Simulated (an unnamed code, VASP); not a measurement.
# Cross-check of HfS2 between VASP and the unnamed code, part 2 of 2

Wanted: the spread between two codes on one cell, functional and k mesh.

VASP 6.6.1 and the unnamed code.

So far. Step 4 (Comparison): The forces differ by 46 meV/Å r.m.s., which is 66.4 % of the r.m.s. force of 0.07 eV/Å (both taken over all components). A gap on the mesh is an upper bound, since the band edges may lie between its points; neither run holds spin-orbit coupling, which can move the band edges of a compound of Hf.

## (6) VASP: single point, RPBE

Level of this step: RPBE; plane waves and PAW (S, Hf) (VASP).

With cell and atoms fixed, the geometry can't cause a difference; cores, projectors, grids and the points listed under the comparison can.

INCAR

```
SYSTEM = HfS2
PREC = Normal
ENCUT = 350
EDIFF = 1E-06
NELM = 120
ISMEAR = 0
SIGMA = 0.05
LREAL = .FALSE.
ALGO = Normal
GGA = RP
NBANDS = 22
LORBIT = 11
LWAVE = .FALSE.
LCHARG = .FALSE.
KPAR = 4
IDIPOL = 3
LDIPOL = .TRUE.
DIPOL = 0.5 0.5 0.5
LVHAR = .TRUE.
LVACPOTAV = .TRUE.
```

POSCAR

```
HfS2
1.0
    3.6396641800      0.0000000000      0.0000000000
   -1.8198320900      3.1520416410      0.0000000000
    0.0000000000      0.0000000000     23.9143686843
S Hf
4 2
Direct
    0.3333333330      0.6666666670      0.6863810160
    0.6666666670      0.3333333330      0.5668375630
    0.3333333330      0.6666666670      0.4331624370
    0.6666666670      0.3333333330      0.3136189840
    0.0000000000      0.0000000000      0.6266092900
    0.0000000000      0.0000000000      0.3733907100
```

KPOINTS

```
Automatic mesh
0
Gamma
9 9 1
0 0 0
```

PAW data sets: S and Hf (PBE family, release 64).

Launch:

```console
> mpirun -np 4 vasp_std
```

Numbers of over 12 decimals in the logs are rounded to 6 here.

The log of the run:

```text
[banner, memory and clock lines left out]
running    4 mpi-ranks, on    1 nodes
[...]
|                                                                             |
|               ----> ADVICE to this user running VASP <----                  |
|                                                                             |
|     You enforced a specific xc type in the INCAR file but a different       |
|     [... a line on the potential file left out ...]
|     I HOPE YOU KNOW WHAT YOU ARE DOING!                                     |
|                                                                             |

 LDA part: xc-table for (Slater+PW92), standard interpolation
 POSCAR, INCAR and KPOINTS ok, starting setup
[...]
entering main loop
       N       E                     dE             d eps       ncg     rms          rms(c)
DAV:   1     0.183281886682E+03    0.18328E+03   -0.94733E+03   528   0.820E+02
DAV:   2    -0.235215740171E+02   -0.20680E+03   -0.19812E+03   824   0.186E+02
DAV:   3    -0.469739634105E+02   -0.23452E+02   -0.23192E+02   666   0.723E+01
DAV:   4    -0.476709366289E+02   -0.69697E+00   -0.69331E+00   698   0.147E+01
[...]
DAV:  22    -0.438902191457E+02   -0.78067E-05   -0.45546E-07   384   0.233E-03    0.476E-03
DAV:  23    -0.438902240495E+02   -0.49039E-05   -0.58074E-07   398   0.298E-03    0.255E-03
DAV:  24    -0.438902242251E+02   -0.17556E-06   -0.65993E-08   282   0.126E-03
 [... a notice as in an earlier step ...]

   1 F= -.43890224E+02 E0= -.43890224E+02  d E =-.862368E-14
```

OUTCAR, selected parts (step 6):

```text
  Total        2.3559936      2.3559936      2.6807902      0.0000000     -0.0000000      0.0000000
  in kB       13.7585450     13.7585450     15.6552940      0.0000000     -0.0000000      0.0000000
  external PRESSURE =      14.3907947 kB  Pullay stress =       0.0000000 kB

 POSITION                                       TOTAL-FORCE (eV/Angst)
 -----------------------------------------------------------------------------------
     -0.00000      2.10136     16.41437        -0.000000      0.000000      0.361170
      1.81983      1.05068     13.55556         0.000000     -0.000000     -0.212795
     -0.00000      2.10136     10.35881        -0.000000      0.000000      0.212795
      1.81983      1.05068      7.50000         0.000000     -0.000000     -0.361170
      0.00000      0.00000     14.98497         0.000000      0.000000      0.030864
      0.00000      0.00000      8.92940         0.000000     -0.000000     -0.030864
 -----------------------------------------------------------------------------------
    total drift:                               -0.000000     -0.000000     -0.000000

  FREE ENERGIE OF THE ION-ELECTRON SYSTEM (eV)
  ---------------------------------------------------
  free  energy   TOTEN  =       -43.8902242251 eV

  energy  without entropy=      -43.8902242251  energy(sigma->0) =      -43.89022423

[... 2 parts as in an earlier step ...]

[... 1 further part left out ...]
[key lines of the parts left out:]
E-fermi :  -1.3627
```

## (7) the unnamed code: single point, RPBE

The same cell, functional, mesh and smearing now go to the unnamed code, which takes its cutoff from its data sets.

input.yaml

```yaml
crystal:
  lattice:
    - [3.63966418, 0.0, 0.0]
    - [-1.81983209, 3.152041641, 0.0]
    - [0.0, 0.0, 23.9143686843]
  atoms:
    - { symbol: S, position: [0.333333333, 0.666666667, 0.686381016] }
    - { symbol: S, position: [0.666666667, 0.333333333, 0.566837563] }
    - { symbol: S, position: [0.333333333, 0.666666667, 0.433162437] }
    - { symbol: S, position: [0.666666667, 0.333333333, 0.313618984] }
    - { symbol: Hf, position: [0.0, 0.0, 0.62660929] }
    - { symbol: Hf, position: [0.0, 0.0, 0.37339071] }
hamiltonian:
  xc: rpbe
  pseudopotentials: { kind: paw }
kpoints:
  mp_grid: { grid: [9, 9, 1] }
scf:
  occupations: { method: gaussian, width: 0.05 }
  n_extra_bands: 5
efield:
  axis: 3
  dipole_correction: true
  ramp_width: 0.04
output:
  forces: true
  eigenvalues: true
```

Launch:

```console
> dft run input.yaml --threads 4 --pin off --max-ram 9216MiB --backend cpu --events-out ev --progress --plain --runs-dir out
```

The log of the run:

```text
[...]
Crystal: 6 atoms, lattice volume = 274.355 Å³
Basis set: ecut = 420 eV, 5275 PW (Γ), exchange–correlation on 50×50×320 points (8 copies of the dense FFT grid, shifted against one another)
Bands: 43, of which v1, the nominal top of the filled ones, is band 38 counted from 1 (37 counted from 0)
Symmetry: 6 space group operations
[...]
k-point 0: bands = [... 34 lower, 1.1124, 1.1124, 1.1559, 1.1559, 3.2737, 3.2737, 3.2882, 3.2882, ... 1 higher]
  k-point 1: bands = [... 34 lower, 0.4157, 0.7893, 0.8444, 0.9063, 3.2820, 3.3024, 3.6854, 3.6979, ... 1 higher]
  k-point 2: bands = [... 34 lower, 0.3011, 0.3657, 0.5962, 0.8813, 2.9981, 3.0342, 4.3955, 4.4121, ... 1 higher]
  k-point 11: bands = [... 34 lower, -0.6856, -0.6071, -0.6071, -0.4969, 3.9555, 4.0320, 4.8084, 4.8084, ... 1 higher]
[key lines of the parts left out:]
SCF converged after 8 iterations
Free energy (F): -35099.171049 eV
Fermi energy:    1.839362 eV
Dipole field:    D = -0.000001 V/Å  (p = -0.000001 e·Å, saw-weighted, corrected)
Work function:   Φ+ = 5.6438 eV   Φ− = 5.6437 eV
```

Elapsed: 3.7 s, on 4 threads of Arm Neoverse V2, shared host; peak memory 0.62 GiB; 13 s of CPU time.

## (8) Differences

What differs besides the data sets and the points named for the pairs above, as far as they apply: the unnamed code makes its cores anew for this functional, VASP keeps those of its PBE data sets. Total energies have different zeros and are not compared.

The two programs side by side:

```
              quantity  unnamed  VASP  difference
gap on the k mesh (eV)   1.369  1.351      +0.018
```

Forces (eV/Å; atoms numbered as in POSCAR):

```
atom       unnamed x, y, z          VASP x, y, z
  S1   0.000, 0.000, 0.475   0.000, 0.000, 0.361
  S2  0.000, 0.000, -0.324  0.000, 0.000, -0.213
  S3   0.000, 0.000, 0.324   0.000, 0.000, 0.213
  S4  0.000, 0.000, -0.475  0.000, 0.000, -0.361
 Hf5   0.000, 0.000, 0.030   0.000, 0.000, 0.031
 Hf6  0.000, 0.000, -0.030  0.000, 0.000, -0.031
```

The forces differ by 53 meV/Å r.m.s., which is 37.9 % of the r.m.s. force of 0.14 eV/Å (both taken over all components). A gap on the mesh is an upper bound, since the band edges may lie between its points; neither run holds spin-orbit coupling, which can move the band edges of a compound of Hf.

## (9) Other set-ups

Further runs change the set-up of one program: the unnamed code's method, potentials or start, or VASP's data sets, cutoff or form of LDA. The table gives the unnamed code less VASP for each quantity, since a change that brings one quantity closer may part another.

| run | r.m.s. force difference (meV/Å) | gap on the k mesh (eV) |
| --- | --- | --- |
| as above | 53 | 0.018 |
| cores kept as stored | 52 | 0.019 |
| unnamed code's larger PAW set (cutoff 620 eV) | 56 | 0.016 |
| norm-conserving potentials (cutoff 789 eV) | 26 | 0.064 |

Wall times of the further runs, in the table's order: the unnamed code 3.5 s, the unnamed code 9.1 s and the unnamed code 8.2 s, on 4 threads of Arm Neoverse V2, shared host.

## (10) VASP: single point, PBE, spin-orbit coupling

A single point gives forces, pressure and levels at one fixed geometry, so differences don't come from the geometry; what else differs is listed under the comparison.

INCAR: that of step 6 with these lines changed.

```diff
@@ -9,4 +9,10 @@
 ALGO = Normal
-GGA = RP
-NBANDS = 22
+GGA = PE
+LNONCOLLINEAR = .TRUE.
+MAGMOM = 0 0 0 0 0 0 0 0 0 0 0 0 0 0 0 0 0 0
+NBANDS = 44
+GGA_COMPAT = .FALSE.
+LASPH = .TRUE.
+LSORBIT = .TRUE.
+LMAXMIX = 4
 LORBIT = 11
```

POSCAR is that of step 6.

KPOINTS is that of step 6.

Launch:

```console
> mpirun -np 4 vasp_ncl
```

The log of the run:

```text
[... set-up lines as in an earlier step ...]
 entering main loop
       N       E                     dE             d eps       ncg     rms          rms(c)
DAV:   1     0.178978794753E+03    0.17898E+03   -0.93986E+03  1104   0.821E+02
DAV:   2    -0.239643865117E+02   -0.20294E+03   -0.19596E+03  1504   0.192E+02
DAV:   3    -0.489567462298E+02   -0.24992E+02   -0.24709E+02  1280   0.744E+01
DAV:   4    -0.497930677240E+02   -0.83632E+00   -0.83189E+00  1408   0.158E+01
[...]
DAV:  24    -0.460540739633E+02   -0.10970E-05   -0.70201E-08   544   0.115E-03    0.125E-03
DAV:  25    -0.460540762146E+02   -0.22512E-05   -0.12660E-07   668   0.109E-03    0.121E-04
DAV:  26    -0.460540765858E+02   -0.37126E-06   -0.27012E-08   548   0.592E-04
 [... a notice as in an earlier step ...]

   1 F= -.46054077E+02 E0= -.46054077E+02  d E =-.359910E-14  mag=    -0.0000     0.0000     0.0000
```

OUTCAR, selected parts (step 10):

```text
  Total        0.3235185      0.3235185      1.1539719     -0.0000000     -0.0000000      0.0000000
  in kB        1.8892853      1.8892853      6.7389718     -0.0000000     -0.0000000      0.0000000
  external PRESSURE =       3.5058475 kB  Pullay stress =       0.0000000 kB

 POSITION                                       TOTAL-FORCE (eV/Angst)
 -----------------------------------------------------------------------------------
     -0.00000      2.10136     16.41437         0.000000      0.000000      0.160744
      1.81983      1.05068     13.55556        -0.000000     -0.000000     -0.109629
     -0.00000      2.10136     10.35881        -0.000000      0.000000      0.109629
      1.81983      1.05068      7.50000         0.000000     -0.000000     -0.160744
      0.00000      0.00000     14.98497         0.000000     -0.000000      0.018582
      0.00000      0.00000      8.92940         0.000000      0.000000     -0.018582
 -----------------------------------------------------------------------------------
    total drift:                               -0.000000      0.000000     -0.000000

  FREE ENERGIE OF THE ION-ELECTRON SYSTEM (eV)
  ---------------------------------------------------
  free  energy   TOTEN  =       -46.0540765858 eV

  energy  without entropy=      -46.0540765858  energy(sigma->0) =      -46.05407659

 magnetization (x)
# of ion       s       p       d       tot
------------------------------------------
    1       -0.000   0.000   0.000  -0.000
    2        0.000  -0.000   0.000  -0.000
    3        0.000  -0.000   0.000  -0.000
    4       -0.000   0.000   0.000  -0.000
    5        0.000   0.000   0.000   0.000
    6        0.000   0.000  -0.000  -0.000
--------------------------------------------------
tot          0.000  -0.000  -0.000  -0.000

 magnetization (y)
# of ion       s       p       d       tot
------------------------------------------
    1       -0.000   0.000   0.000   0.000
    2        0.000  -0.000   0.000  -0.000
    3        0.000  -0.000   0.000  -0.000
    4        0.000  -0.000   0.000  -0.000
    5        0.000  -0.000   0.000  -0.000
    6        0.000  -0.000   0.000  -0.000
--------------------------------------------------
tot          0.000  -0.000   0.000  -0.000

 magnetization (z)
# of ion       s       p       d       tot
------------------------------------------
    1        0.000   0.000   0.000   0.000
    2        0.000   0.000   0.000   0.000
    3        0.000   0.000   0.000   0.000
    4        0.000   0.000   0.000   0.000
    5        0.000   0.000   0.000   0.000
    6        0.000   0.000   0.000   0.000
--------------------------------------------------
tot          0.000   0.000   0.000   0.000

[... 1 part as in an earlier step ...]

[... 2 further parts left out ...]
[key lines of the parts left out:]
E-fermi :  -1.3574
```

## (11) the unnamed code: single point, PBE, spin-orbit coupling

The same cell, functional, mesh and smearing now go to the unnamed code, which takes its cutoff from its data sets.

input.yaml: that of step 7 with these lines changed.

```diff
@@ -13,4 +13,7 @@
 hamiltonian:
-  xc: rpbe
-  pseudopotentials: { kind: paw }
+  xc: pbe
+  pseudopotentials: { kind: paw_fr }
+magnetization:
+  noncollinear: true
+  spin_orbit: true
 kpoints:
@@ -19,3 +22,3 @@
   occupations: { method: gaussian, width: 0.05 }
-  n_extra_bands: 5
+  n_extra_bands: 10
 efield:
@@ -27 +30,5 @@
   eigenvalues: true
+  write_density: true
+  write_potential: true
+  elf: true
+  volumetric_format: npy
```

Launch:

```console
> dft run input.yaml --threads 4 --pin off --max-ram 9216MiB --backend cpu --events-out ev --progress --plain --runs-dir out
```

The log of the run:

```text
[...]
non-collinear run that drives no moment, with spin-orbit: no starting moment large enough to seed its density (crystal.atoms[].spin), no starting occupations that ask for one, no magnetisation constraint and no magnetic field, so the semilocal B_xc is pinned to zero
Crystal: 6 atoms, lattice volume = 274.355 Å³
[...]
k-point 1: bands = [... 72 lower, 0.7551, 0.7551, 0.8644, 0.8644, 3.1444, 3.1444, 3.1630, 3.1631, ... 6 higher]
  k-point 2: bands = [... 72 lower, 0.5280, 0.5280, 0.8157, 0.8157, 2.8613, 2.8613, 2.8980, 2.8980, ... 6 higher]
  k-point 11: bands = [... 72 lower, -0.6684, -0.6683, -0.5591, -0.5591, 3.8019, 3.8019, 3.8799, 3.8799, ... 6 higher]
[key lines of the parts left out:]
SCF converged after 11 iterations
Magnetization: |M| = 0.0000 μB,  M = (+0.0000, +0.0000, +0.0000) μB
Free energy (F): -35097.661029 eV
Fermi energy:    1.772878 eV
Dipole field:    D = 0.000095 V/Å  (p = 0.000143 e·Å, saw-weighted, corrected)
Work function:   Φ+ = 5.6951 eV   Φ− = 5.6973 eV
```

Wall time 36 s (4 threads); peak memory 2.2 GiB; 2.3 min of CPU time.

## (12) Comparison

What differs besides the data sets and the points named for the pairs above, as far as they apply: spin-orbit coupling enters by fully relativistic files in the unnamed code and inside the spheres in VASP; the data sets hold 76 valence electrons in the unnamed code (fully relativistic PAW (standard-fr) files) and 32 in VASP. Total energies have different zeros and are not compared.

Compared:

```
              quantity  unnamed  VASP  difference
gap on the k mesh (eV)   1.232  1.227      +0.005
```

Forces (eV/Å; atoms numbered as in POSCAR):

```csv
atom,"unnamed code x, y, z","VASP x, y, z"
S1,"0.000, 0.000, 0.255","0.000, 0.000, 0.161"
S2,"0.000, 0.000, -0.202","0.000, 0.000, -0.110"
S3,"0.000, 0.000, 0.202","0.000, 0.000, 0.110"
S4,"0.000, 0.000, -0.255","0.000, 0.000, -0.161"
Hf5,"0.000, 0.000, 0.018","0.000, 0.000, 0.019"
Hf6,"0.000, 0.000, -0.017","0.000, 0.000, -0.019"
```

The forces differ by 44 meV/Å r.m.s., which is 67.5 % of the r.m.s. force of 0.07 eV/Å (both taken over all components). A gap on the mesh is an upper bound, since the band edges may lie between its points.

## (13) Further runs

Further runs change the set-up of one program: the unnamed code's method, potentials or start, or VASP's data sets, cutoff or form of LDA. The table gives the unnamed code less VASP for each quantity, since a change that brings one quantity closer may part another.

```csv
run,r.m.s. force difference (meV/Å),gap on the k mesh (eV)
as above,44,0.0053
The unnamed code's larger PAW set (cutoff 620 eV),47,0.0043
norm-conserving potentials (cutoff 789 eV),40,0.032
```

Wall times of the further runs, in the table's order: the unnamed code 88 s and the unnamed code 52 s, on 4 threads of Arm Neoverse V2, shared host.

## (14) Outcome

```json
{
 "r.m.s. force difference (single point, PBE)": "46 meV/Å",
 "r.m.s. force difference (single point, RPBE)": "53 meV/Å",
 "r.m.s. force difference (single point, PBE, spin-orbit coupling)": "44 meV/Å"
}
```

What this shows: The r.m.s. force difference is 53 meV/Å (single point, RPBE), beyond the 12 meV/Å picked in this series as the mark of a large difference. Single point, PBE, the unnamed code's larger PAW set (cutoff 620 eV): the difference in gap on the k mesh goes from 0.0046 to 0.0020 eV. Single point, PBE, norm-conserving potentials (cutoff 1143 eV): the difference in gap on the k mesh goes from 0.0046 to 0.0034 eV. Single point, RPBE, norm-conserving potentials (cutoff 789 eV): r.m.s. force difference goes from 53 to 26 meV/Å; the difference in gap on the k mesh goes from 0.018 to 0.064 eV. Single point, PBE, spin-orbit coupling, norm-conserving potentials (cutoff 789 eV): the difference in gap on the k mesh goes from 0.0053 to 0.032 eV. 4 further runs of this series are not shown here. Such differences can come from data sets, numerical settings and the points named under the comparisons, not from the functional's error against experiment.

[Lines on the potential files, build, host, timing and source positions are cut from VASP's logs without a mark.]

[Logs are printed without paths, hosts, clocks, repeated set-up lines and the standing remarks that a program may print on its own settings, such as how far it seeks lower states.]

[Hosts, paths, dates, database ids (printed as entryN), source tags and the programs' standing remarks are cut or masked in the printed files.]
